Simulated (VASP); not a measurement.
# BP (F-43m) in VASP: single point with HSE06

Aim: the single point of BP with HSE06.

Program: VASP 6.6.1. These are calculated values, not measurements. Logs are shortened: lines on timing, memory, paths and dates and some standing lists are left out, and cuts for length are marked.

## 1. The cell of the first run

Symmetry: F-43m, No. 216, cubic system. The conventional cell has a = 4.538 Å, b = 4.538 Å, c = 4.538 Å, α = 90.00°, β = 90.00°, γ = 90.00°. B (site symmetry -43m) has 4 P at 1.97 Å within 2.6 Å. P (site symmetry -43m) has 4 B at 1.97 Å within 2.6 Å.

## 2. Single point, HSE06

POSCAR

```
BP
1.0
   -4.5380000000      4.5380000000     -4.5380000000
    4.5380000000      4.5380000000      4.5380000000
    4.5380000000     -4.5380000000     -4.5380000000
B P
16 16
Direct
    0.0000000000      0.0000000000      0.0000000000
    0.2500000000      0.5000000000      0.2500000000
    0.5000000000      0.0000000000      0.5000000000
    0.7500000000      0.5000000000      0.7500000000
    0.7500000000      0.2500000000      0.0000000000
    0.0000000000      0.7500000000      0.2500000000
    0.2500000000      0.2500000000      0.5000000000
    0.5000000000      0.7500000000      0.7500000000
    0.5000000000      0.5000000000      0.0000000000
    0.7500000000      0.0000000000      0.2500000000
    0.0000000000      0.5000000000      0.5000000000
    0.2500000000      0.0000000000      0.7500000000
    0.2500000000      0.7500000000      0.0000000000
    0.5000000000      0.2500000000      0.2500000000
    0.7500000000      0.7500000000      0.5000000000
    0.0000000000      0.2500000000      0.7500000000
    0.0000000000      0.2500000000      0.0000000000
    0.2500000000      0.7500000000      0.2500000000
    0.5000000000      0.2500000000      0.5000000000
    0.7500000000      0.7500000000      0.7500000000
    0.7500000000      0.5000000000      0.0000000000
    0.0000000000      0.0000000000      0.2500000000
    0.2500000000      0.5000000000      0.5000000000
    0.5000000000      0.0000000000      0.7500000000
    0.5000000000      0.7500000000      0.0000000000
    0.7500000000      0.2500000000      0.2500000000
    0.0000000000      0.7500000000      0.5000000000
    0.2500000000      0.2500000000      0.7500000000
    0.2500000000      0.0000000000      0.0000000000
    0.5000000000      0.5000000000      0.2500000000
    0.7500000000      0.0000000000      0.5000000000
    0.0000000000      0.5000000000      0.7500000000
```

INCAR.step1

```
SYSTEM = BP
PREC = Accurate
ENCUT = 520
EDIFF = 1E-5
ISMEAR = 0
SIGMA = 0.01
LREAL = Auto
LASPH = .TRUE.
NELM = 100
ALGO = Normal
ISIF = 2
LWAVE = .TRUE.
NBANDS = 86
GGA = PE
LUSENCCL = .FALSE.
```

INCAR.step2

```
SYSTEM = BP
PREC = Accurate
ENCUT = 520
EDIFF = 1E-6
ISMEAR = 0
SIGMA = 0.01
LREAL = Auto
LASPH = .TRUE.
NELM = 100
ALGO = Normal
ISIF = 2
LWAVE = .FALSE.
LCHARG = .TRUE.
GGA = PE
LHFCALC = .TRUE.
HFSCREEN = 0.2079
PRECFOCK = Fast
LELF = .TRUE.
LVHAR = .TRUE.
NBANDS = 86
ISTART = 1
LUSENCCL = .FALSE.
```

KPOINTS

```
Automatic mesh
0
G
  2 2 2
  0 0 0
```

Potentials or basis: VASP PAW PBE potentials, release 64 (B, P).

On the command line:

```bash
$ cat potpaw_PBE.64/B/POTCAR potpaw_PBE.64/P/POTCAR > POTCAR
$ cp INCAR.step1 INCAR
$ mpirun -np 1 vasp_std > vasp.out
$ cp INCAR.step2 INCAR
$ mpirun -np 1 vasp_std > vasp.out
```

OUTCAR:

```text
SYSTEM = BP
   PREC = Accurate
   ENCUT = 520
   EDIFF = 1E-6
   ISMEAR = 0
   LREAL = Auto
   LASPH = .TRUE.
   NELM = 100
   ISIF = 2
   GGA = PE
   LHFCALC = .TRUE.
   HFSCREEN = 0.2079
   PRECFOCK = Fast
   ISTART = 1

 ion  position               nearest neighbor table
   1  0.000  0.000  0.000-  17 1.97  20 1.97  22 1.97  29 1.97
   2  0.250  0.500  0.250-  17 1.97  18 1.97  23 1.97  30 1.97
   3  0.500  0.000  0.500-  18 1.97  19 1.97  24 1.97  31 1.97
   4  0.750  0.500  0.750-  19 1.97  20 1.97  21 1.97  32 1.97
   5  0.750  0.250  0.000-  17 1.97  21 1.97  24 1.97  26 1.97
   6  0.000  0.750  0.250-  18 1.97  21 1.97  22 1.97  27 1.97
[... 24 lines left out ...]
  31  0.750  0.000  0.500-   3 1.97  10 1.97  15 1.97  16 1.97
  32  0.000  0.500  0.750-   4 1.97  11 1.97  13 1.97  16 1.97

  LATTYP: Found a body centered cubic cell.
 ALAT       =     9.0760000000

  Lattice vectors:

 A1 = (  -4.5380000000,   4.5380000000,  -4.5380000000)
 A2 = (   4.5380000000,   4.5380000000,   4.5380000000)
 A3 = (   4.5380000000,  -4.5380000000,  -4.5380000000)

Analysis of symmetry for initial positions (statically):
=====================================================================
 Subroutine PRICEL returns following result:

  LATTYP: Found a face centered cubic cell.
 ALAT       =     4.5380000000

  Lattice vectors:

 A1 = (   2.2690000000,   0.0000000000,   2.2690000000)
 A2 = (   0.0000000000,  -2.2690000000,   2.2690000000)
 A3 = (   2.2690000000,  -2.2690000000,   0.0000000000)

  16 primitive cells build up your supercell.

 Routine SETGRP: Setting up the symmetry group for a
 body centered cubic supercell.

 Subroutine GETGRP returns: Found 24 space group operations
 (whereof 24 operations were pure point group operations)
 out of a pool of 48 trial point group operations.

The static configuration has the point symmetry T_d .

Analysis of symmetry for dynamics (positions and initial velocities):
=====================================================================
 Subroutine PRICEL returns following result:

  LATTYP: Found a face centered cubic cell.
 ALAT       =     4.5380000000

  Lattice vectors:

 A1 = (   2.2690000000,   0.0000000000,   2.2690000000)
 A2 = (   0.0000000000,  -2.2690000000,   2.2690000000)
 A3 = (   2.2690000000,  -2.2690000000,   0.0000000000)

[... 98 lines left out ...]
   NELECT =     128.0000    total number of electrons
   NUPDOWN=      -1.0000    fix difference up-down
   EMIN   =  10.00;   EMAX   =-10.00  energy-range for DOS
   EFERMI =   0.00;   METHOD = LEGACY
   ISMEAR =     0;   SIGMA  =   0.01  broadening in eV -4-tet -1-fermi 0-gaus
   EFERMI_NEDOS =   21; number of points for ismear=-14 and -15
   IALGO  =     38    algorithm
   IMIX   =      1    mixing-type and parameters
     AMIX     =   0.40;   BMIX     =  1.00
     AMIX_MAG =   1.60;   BMIX_MAG =  1.00
  volume/ion in A,a.u.               =      11.68        78.83
  Fermi-wavevector in a.u.,A,eV,Ry     =   1.145320  2.164342 17.847562  1.311759
  Thomas-Fermi vector in A             =   2.282009
   LORBIT       =      0    0 simple, 1 ext, 2 COOP (PROOUT), +10 PAW based schemes
   GGA     = PE    functional components
   LHFCALC =     T    Hartree Fock is set to
   PRECFOCK=fast      Normal, Fast or Accurate (Low or Medium for compatibility)
   ENCUT4O =  -1.0   cutoff for four orbital integrals eV
   NKREDX  =     1    reduce k-point grid by
   NKREDY  =     1    reduce k-point grid by
   NKREDZ  =     1    reduce k-point grid by
   AEXX    =    0.2500 exact exchange contribution
   HFSCREEN=    0.2079 screening length (either q_TF or 0.3 A-1)
   HFSCREENC=   0.2079 screening length for correlation (either q_TF or 0.3 A-1)
   ENCUTFOCK=  -1.0 apply spherical cutoff to Coloumb kernel
   IVDW    =     0    specifies the selected vdW correction
   LEPSILON=     F    determine dielectric tensor
   LRPA    =     F    only Hartree local field effects (RPA)
 non-spin polarized calculation
 Gauss-broadening in eV      SIGMA  =   0.01
  energy-cutoff  :      520.00
  volume of cell :      373.81
 maximum number of plane-waves:     10080
 NGX is ok and might be reduce to    60
  NGX = 32; NGY = 32; NGZ = 32

 number of electron     128.0000006 magnetization

 Free energy of the ion-electron system (eV)
  ---------------------------------------------------
  ext. energy  EPLUGINS =         0.00000000
  ---------------------------------------------------
  free energy    TOTEN  =      -237.38456562 eV

  energy without entropy =     -237.38456562  energy(sigma->0) =     -237.38456562

 E-fermi :   7.0802     XC(G=0):  -9.0089

 val. band max:        7.0028160171   @ k =   0.0000   0.0000   0.0000
 cond. band min:       9.0633348023   @ k =   0.0000   0.0000   0.0000
 fundamental gap:      2.0605187852
 Fermi energy:         7.0802465899

 k-point     1 :       0.0000    0.0000    0.0000
  band No.  band energies     occupation
      1     -10.0887      2.00000
      2      -6.9781      2.00000
      3      -6.9781      2.00000
      4      -6.9781      2.00000
      5      -6.9781      2.00000
      6      -6.9781      2.00000
[... 226 lines left out ...]
     75      12.7255      0.00000
     76      12.7255      0.00000
 [bands above 76 left out]

------------------------ aborting loop because EDIFF is reached ----------------------------------------

  FORCE on cell =-STRESS in cart. coord.  units (eV):
  Direction    XX          YY          ZZ          XY          YZ          ZX
  --------------------------------------------------------------------------------------
  -------------------------------------------------------------------------------------
  Total       -5.0287673     -5.0287673     -5.0287673      0.0000000     -0.0000000     -0.0000000
  in kB      -21.5535422    -21.5535422    -21.5535422      0.0000000     -0.0000000     -0.0000000
  external PRESSURE =     -21.5535422 kB  Pullay stress =       0.0000000 kB

 VOLUME and BASIS-vectors are now :
 -----------------------------------------------------------------------------
  energy-cutoff  :      520.00
  volume of cell :      373.81
      direct lattice vectors                 reciprocal lattice vectors
    -4.538000000  4.538000000 -4.538000000     0.000000000  0.110180696 -0.110180696
     4.538000000  4.538000000  4.538000000     0.110180696  0.110180696  0.000000000
     4.538000000 -4.538000000 -4.538000000     0.110180696  0.000000000 -0.110180696

 POSITION                                       TOTAL-FORCE (eV/Angst)
 -----------------------------------------------------------------------------------
      0.00000      0.00000      0.00000        -0.000000      0.000000     -0.000000
      2.26900      2.26900      0.00000         0.000000      0.000000     -0.000000
      0.00000      0.00000     -4.53800        -0.000000     -0.000000     -0.000000
      2.26900      2.26900     -4.53800         0.000000      0.000000     -0.000000
     -2.26900      4.53800     -2.26900         0.000000      0.000000     -0.000000
      4.53800      2.26900      2.26900         0.000000     -0.000000     -0.000000
[... 24 lines left out ...]
     -1.13450      1.13450     -5.67250        -0.000000     -0.000000      0.000000
      5.67250     -1.13450     -1.13450        -0.000000      0.000000      0.000000
 -----------------------------------------------------------------------------------
    total drift:                               -0.000011     -0.000012      0.000013

  FREE ENERGIE OF THE ION-ELECTRON SYSTEM (eV)
  ---------------------------------------------------
  free  energy   TOTEN  =      -237.3845656203 eV

  energy  without entropy=     -237.3845656203  energy(sigma->0) =     -237.38456562
```

Run time: 9 min. Hardware: 1 × NVIDIA H100 80GB with 1 thread of AMD EPYC 7R13 (Zen 3), shared host; peak memory 1.5 GiB.

What came out:

```
Free energy            : -237.3846 eV
Pressure               : -2.2 GPa
Band gap on the k mesh : 2.06 eV
```

Caveat: the k points lie up to 0.49 Å⁻¹ apart; the PAW data sets were made with another functional, which shifts forces and pressure a little.
